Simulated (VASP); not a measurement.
# Bi2PdPt (P-3m1) in VASP: a series of runs

The runs below take Bi2PdPt through single point, with r2SCAN.

Everything below comes from runs of VASP 6.6.1. Logs are shortened: lines on timing, memory, paths and dates and some standing lists are left out, and cuts for length are marked.

## 1. The cell of the first run

The structure is trigonal, space group P-3m1 (No. 164). The conventional cell has a = 4.343 Å, b = 4.343 Å, c = 5.645 Å, α = 90.00°, β = 90.00°, γ = 120.00°. Bi (site symmetry 3m) has 3 Pt at 2.86 Å and 3 Pd at 2.89 Å and 6 Bi at 3.73 to 3.82 Å within 3.9 Å. Within 3.7 Å of Pd (site symmetry -3m) lie 2 Pt at 2.82 Å and 6 Bi at 2.89 Å. Within 3.7 Å of Pt (site symmetry -3m) lie 2 Pd at 2.82 Å and 6 Bi at 2.86 Å.

## 2. Single point, r2SCAN

File POSCAR:

```
Bi2PdPt
1.0
    4.3433741389      0.0000000000      0.0000000000
   -2.1716870694      3.7614722975      0.0000000000
    0.0000000000      0.0000000000      5.6446058848
Bi Pd Pt
2 1 1
Direct
    0.3333333333      0.6666666667      0.2448810000
    0.6666666667      0.3333333333      0.7551190000
    0.0000000000      0.0000000000      0.5000000000
    0.0000000000      0.0000000000      0.0000000000
```

File INCAR.step1:

```
PREC     = Accurate       # precision mode
ENCUT    = 520            # plane-wave cutoff, eV
ISMEAR   = -1             # smearing method
SIGMA    = 0.1            # smearing width, eV
LREAL    = False          # projectors in reciprocal space
LASPH    = True           # aspherical terms in the spheres
NELM     = 60             # most SCF steps
NBANDS   = 33             # bands
GGA      = PE             # functional
ALGO     = Normal         # electronic algorithm
EDIFF    = 1E-4           # SCF threshold, eV
LWAVE    = True           # write WAVECAR
LCHARG   = False          # write CHGCAR
```

File INCAR.step2:

```
PREC     = Accurate       # precision mode
ENCUT    = 520            # plane-wave cutoff, eV
EDIFF    = 1E-6           # SCF threshold, eV
ISMEAR   = -1             # smearing method
SIGMA    = 0.1            # smearing width, eV
LREAL    = False          # projectors in reciprocal space
LASPH    = True           # aspherical terms in the spheres
NELM     = 60             # most SCF steps
ALGO     = Normal         # electronic algorithm
ISIF     = 2              # what is computed and relaxed
LWAVE    = False          # write WAVECAR
LCHARG   = True           # write CHGCAR
METAGGA  = R2SCAN         # meta-GGA
LMIXTAU  = True         
LELF     = True           # ELF
LVHAR    = True         
NBANDS   = 33             # bands
ISTART   = 1
```

File KPOINTS:

```
Automatic mesh
0
Gamma
  6 6 4
```

Potentials or basis: VASP PAW PBE potentials, release 64 (Bi_d, Pd, Pt).

Launch:

```console
$ cat potpaw_PBE.64/Bi_d/POTCAR potpaw_PBE.64/Pd/POTCAR potpaw_PBE.64/Pt/POTCAR > POTCAR
$ cp INCAR.step1 INCAR
$ mpirun -np 1 vasp_std > vasp.out
$ cp INCAR.step2 INCAR
$ mpirun -np 1 vasp_std > vasp.out
```

OUTCAR:

```text
PREC = Accurate
   ENCUT = 520
   EDIFF = 1E-6
   ISMEAR = -1
   LREAL = False
   LASPH = True
   NELM = 60
   ISIF = 2
   METAGGA = R2SCAN
   ISTART = 1

 ion  position               nearest neighbor table
   1  0.333  0.667  0.245-   4 2.86   4 2.86   4 2.86   3 2.89   3 2.89   3 2.89   2 3.73   2 3.73
                             2 3.73   2 3.82   2 3.82   2 3.82
   2  0.667  0.333  0.755-   4 2.86   4 2.86   4 2.86   3 2.89   3 2.89   3 2.89   1 3.73   1 3.73
                             1 3.73   1 3.82   1 3.82   1 3.82
   3  0.000  0.000  0.500-   4 2.82   4 2.82   1 2.89   2 2.89   2 2.89   1 2.89   2 2.89   1 2.89

   4  0.000  0.000  0.000-   3 2.82   3 2.82   1 2.86   2 2.86   2 2.86   1 2.86   2 2.86   1 2.86

  LATTYP: Found a hexagonal cell.
 ALAT       =     4.3433741389
 C/A-ratio  =     1.2995900662

  Lattice vectors:

 A1 = (   4.3433741389,   0.0000000000,   0.0000000000)
 A2 = (  -2.1716870694,   3.7614722975,   0.0000000000)
 A3 = (   0.0000000000,   0.0000000000,   5.6446058848)

Analysis of symmetry for initial positions (statically):
=====================================================================
 Subroutine PRICEL returns:
 Original cell was already a primitive cell.

 Routine SETGRP: Setting up the symmetry group for a
 hexagonal supercell.

 Subroutine GETGRP returns: Found 12 space group operations
 (whereof 12 operations were pure point group operations)
 out of a pool of 24 trial point group operations.

The static configuration has the point symmetry D_3d.

Analysis of symmetry for dynamics (positions and initial velocities):
=====================================================================
 Subroutine PRICEL returns:
 Original cell was already a primitive cell.

 Routine SETGRP: Setting up the symmetry group for a
 hexagonal supercell.

 Subroutine GETGRP returns: Found 12 space group operations
 (whereof 12 operations were pure point group operations)
 out of a pool of 24 trial point group operations.

The dynamic configuration has the point symmetry D_3d.

 Subroutine INISYM returns: Found 12 space group operations
 (whereof 12 operations are pure point group operations),
 and found     1 'primitive' translations

----------------------------------------------------------------------------------------

                                     Primitive cell

[... 90 lines left out ...]
   LASPH  =      T    aspherical Exc in radial PAW
   ENCUT  =  520.0 eV  38.22 Ry    6.18 a.u.   8.08  8.08 10.50*2*pi/ulx,y,z
   NELM   =     60;   NELMIN=  2; NELMDL=  0     # of ELM steps
   EDIFF  = 0.1E-05   stopping-criterion for ELM
   LREAL  =      F    real-space projection
   EDIFFG = 0.1E-04   stopping-criterion for IOM
   NSW    =      0    number of steps for IOM
   IBRION =     -1    ionic relax: 0-MD 1-quasi-New 2-CG
   NFREE  =      0    steps in history (QN), initial steepest desc. (CG)
   ISIF   =      2    stress and relaxation
   ISYM   =      2    0-nonsym 1-usesym 2-fastsym
   POTIM  = 0.5000    time-step for ionic-motion
   TEBEG  =    0.0;   TEEND  =   0.0 temperature during run
   PSTRESS=    0.0 pullay stress
   NELECT =      50.0000    total number of electrons
   NUPDOWN=      -1.0000    fix difference up-down
   EMIN   =  10.00;   EMAX   =-10.00  energy-range for DOS
   EFERMI =   0.00;   METHOD = LEGACY
   ISMEAR =    -1;   SIGMA  =   0.10  broadening in eV -4-tet -1-fermi 0-gaus
   EFERMI_NEDOS =   21; number of points for ismear=-14 and -15
   IALGO  =     38    algorithm
   IMIX   =      4    mixing-type and parameters
     AMIX     =   0.40;   BMIX     =  1.00
     AMIX_MAG =   1.60;   BMIX_MAG =  1.00
  volume/ion in A,a.u.               =      23.05       155.58
  Fermi-wavevector in a.u.,A,eV,Ry     =   1.334930  2.522652 24.246111  1.782039
  Thomas-Fermi vector in A             =   2.463674
   LORBIT       =      0    0 simple, 1 ext, 2 COOP (PROOUT), +10 PAW based schemes
   METAGGA = R2SCAN    functional components
   LHFCALC =     F    Hartree Fock is set to
   AEXX    =    0.0000 exact exchange contribution
   IVDW    =     0    specifies the selected vdW correction
   LEPSILON=     F    determine dielectric tensor
   LRPA    =     F    only Hartree local field effects (RPA)
 non-spin polarized calculation
  energy-cutoff  :      520.00
  volume of cell :       92.22
 maximum number of plane-waves:      2514
   NGX = 17   NGY = 17   NGZ = 21

 number of electron      49.9999996 magnetization

 Free energy of the ion-electron system (eV)
  ---------------------------------------------------
  ext. energy  EPLUGINS =         0.00000000
  ---------------------------------------------------
  free energy    TOTEN  =      -192.66849368 eV

  energy without entropy =     -192.60380356  energy(sigma->0) =     -192.63614862

 E-fermi :   8.5197     XC(G=0): -12.0329

 val. band max:        8.5050314841   @ k =   0.3333   0.1667   0.0000
 cond. band min:       8.6572394306   @ k =   0.1667   0.1667   0.2500
 fundamental gap:      0.1522079465
 Fermi energy:         8.5197296954

 k-point     1 :       0.0000    0.0000    0.0000
  band No.  band energies     occupation
      1     -15.0739      2.00000
      2     -15.0739      2.00000
      3     -15.0303      2.00000
      4     -15.0280      2.00000
      5     -15.0280      2.00000
      6     -15.0216      2.00000
[... 853 lines left out ...]
     32      15.6680      0.00000
     33      17.8332      0.00000

------------------------ aborting loop because EDIFF is reached ----------------------------------------

  FORCE on cell =-STRESS in cart. coord.  units (eV):
  Direction    XX          YY          ZZ          XY          YZ          ZX
  --------------------------------------------------------------------------------------
  -------------------------------------------------------------------------------------
  Total       -0.4451496     -0.4451496     -0.3926992     -0.0000000      0.0000000     -0.0000000
  in kB       -7.7338866     -7.7338864     -6.8226314     -0.0000000      0.0000000     -0.0000000
  external PRESSURE =      -7.4301348 kB  Pullay stress =       0.0000000 kB

 VOLUME and BASIS-vectors are now :
 -----------------------------------------------------------------------------
  energy-cutoff  :      520.00
  volume of cell :       92.22
      direct lattice vectors                 reciprocal lattice vectors
     4.343374139  0.000000000  0.000000000     0.230235749  0.132926674  0.000000000
    -2.171687069  3.761472298  0.000000000     0.000000000  0.265853347  0.000000000
     0.000000000  0.000000000  5.644605885     0.000000000  0.000000000  0.177160287

 POSITION                                       TOTAL-FORCE (eV/Angst)
 -----------------------------------------------------------------------------------
     -0.00000      2.50765      1.38226         0.000000      0.000000      0.013203
      2.17169      1.25382      4.26235        -0.000000     -0.000000     -0.013203
      0.00000      0.00000      2.82230        -0.000000      0.000000      0.000000
      0.00000      0.00000      0.00000        -0.000000      0.000000      0.000000
 -----------------------------------------------------------------------------------
    total drift:                                0.000000     -0.000000      0.000000

  FREE ENERGIE OF THE ION-ELECTRON SYSTEM (eV)
  ---------------------------------------------------
  free  energy   TOTEN  =      -192.6684936760 eV

  energy  without entropy=     -192.6038035571  energy(sigma->0) =     -192.63614862
```

OUTCAR.step1:

```text
PREC = Accurate
   ENCUT = 520
   ISMEAR = -1
   LREAL = False
   LASPH = True
   NELM = 60
[... 1091 lines left out ...]
      2.17169      1.25382      4.26235         0.000000      0.000000     -0.070008
      0.00000      0.00000      2.82230         0.000000      0.000000      0.000000
      0.00000      0.00000      0.00000         0.000000      0.000000      0.000000
 -----------------------------------------------------------------------------------
    total drift:                                0.000000     -0.000000      0.000000

  FREE ENERGIE OF THE ION-ELECTRON SYSTEM (eV)
  ---------------------------------------------------
  free  energy   TOTEN  =       -20.3033296010 eV

  energy  without entropy=      -20.2375947286  energy(sigma->0) =      -20.27046216
```

OSZICAR.step1:

```text
N       E                     dE             d eps       ncg     rms          rms(c)
DAV:   1     0.533996038426E+03    0.53400E+03   -0.25130E+04  1592   0.182E+03
DAV:   2     0.311275885667E+02   -0.50287E+03   -0.48202E+03  1648   0.491E+02
DAV:   3    -0.186929949369E+02   -0.49821E+02   -0.48035E+02  1816   0.159E+02
DAV:   4    -0.205327370477E+02   -0.18397E+01   -0.18314E+01  1828   0.322E+01
DAV:   5    -0.206223998498E+02   -0.89663E-01   -0.89653E-01  2308   0.678E+00    0.768E+00
DAV:   6    -0.203942407144E+02    0.22816E+00   -0.68314E-01  1862   0.707E+00    0.428E+00
DAV:   7    -0.203374821972E+02    0.56759E-01   -0.25500E-01  1853   0.576E+00    0.241E+00
DAV:   8    -0.203052460185E+02    0.32236E-01   -0.92904E-02  1823   0.340E+00    0.638E-01
DAV:   9    -0.203034952730E+02    0.17507E-02   -0.20659E-02  1706   0.118E+00    0.255E-01
DAV:  10    -0.203033575479E+02    0.13773E-03   -0.31644E-03  1938   0.558E-01    0.599E-02
DAV:  11    -0.203033296010E+02    0.27947E-04   -0.14587E-04  1046   0.145E-01
   1 F= -.20303330E+02 E0= -.20270462E+02  d E =-.657349E-01
```

Wall time 1.9 min (1 thread of Intel Xeon 6975P-C (Granite Rapids), shared host); peak memory 0.26 GiB.

Results:

```yaml
Free_energy: -192.6685 eV
Pressure: -0.7 GPa
Largest_force: 0.013 eV/Å
Band_gap_on_the_k_mesh: zero (bands 25 and 26 overlap by 3.64 eV)
```

Forces on the atoms (eV/Å):
```
Bi   0.000  0.000  0.013
Bi   0.000  0.000 -0.013
Pd   0.000  0.000  0.000
Pt   0.000  0.000  0.000
```

Stress tensor (GPa, compression positive):
```
-0.77  0.00  0.00
 0.00 -0.77  0.00
 0.00  0.00 -0.68
```

Levels at points of the mesh, in eV from the Fermi level:
```
           k point  band 21  band 22  band 23  band 24  band 25  band 26  band 27  band 28  band 29  band 30
(0.00, 0.00, 0.00)    -1.88    -1.88     0.46     0.57     0.57     2.78     2.82     3.12     3.35     3.35
(0.50, 0.00, 0.00)    -2.39    -2.30    -2.08    -1.98    -1.86    -1.34     1.95     4.40     4.54     4.79
(0.00, 0.00, 0.50)    -2.88    -2.88    -1.42    -0.94     2.10     2.10     2.77     2.77     5.14     5.25
(0.50, 0.00, 0.50)    -2.76    -2.69    -2.65    -2.43     0.38     1.08     1.37     1.51     4.69     4.96
```

Caveat: the PAW data sets were made with another functional, which shifts forces and pressure a little; spin-orbit coupling is left out, which moves the levels of the heavy elements.

(Part 1 of 2 ends here.)

The gap in the log of VASP goes by the Fermi energy; the results here count the filled bands.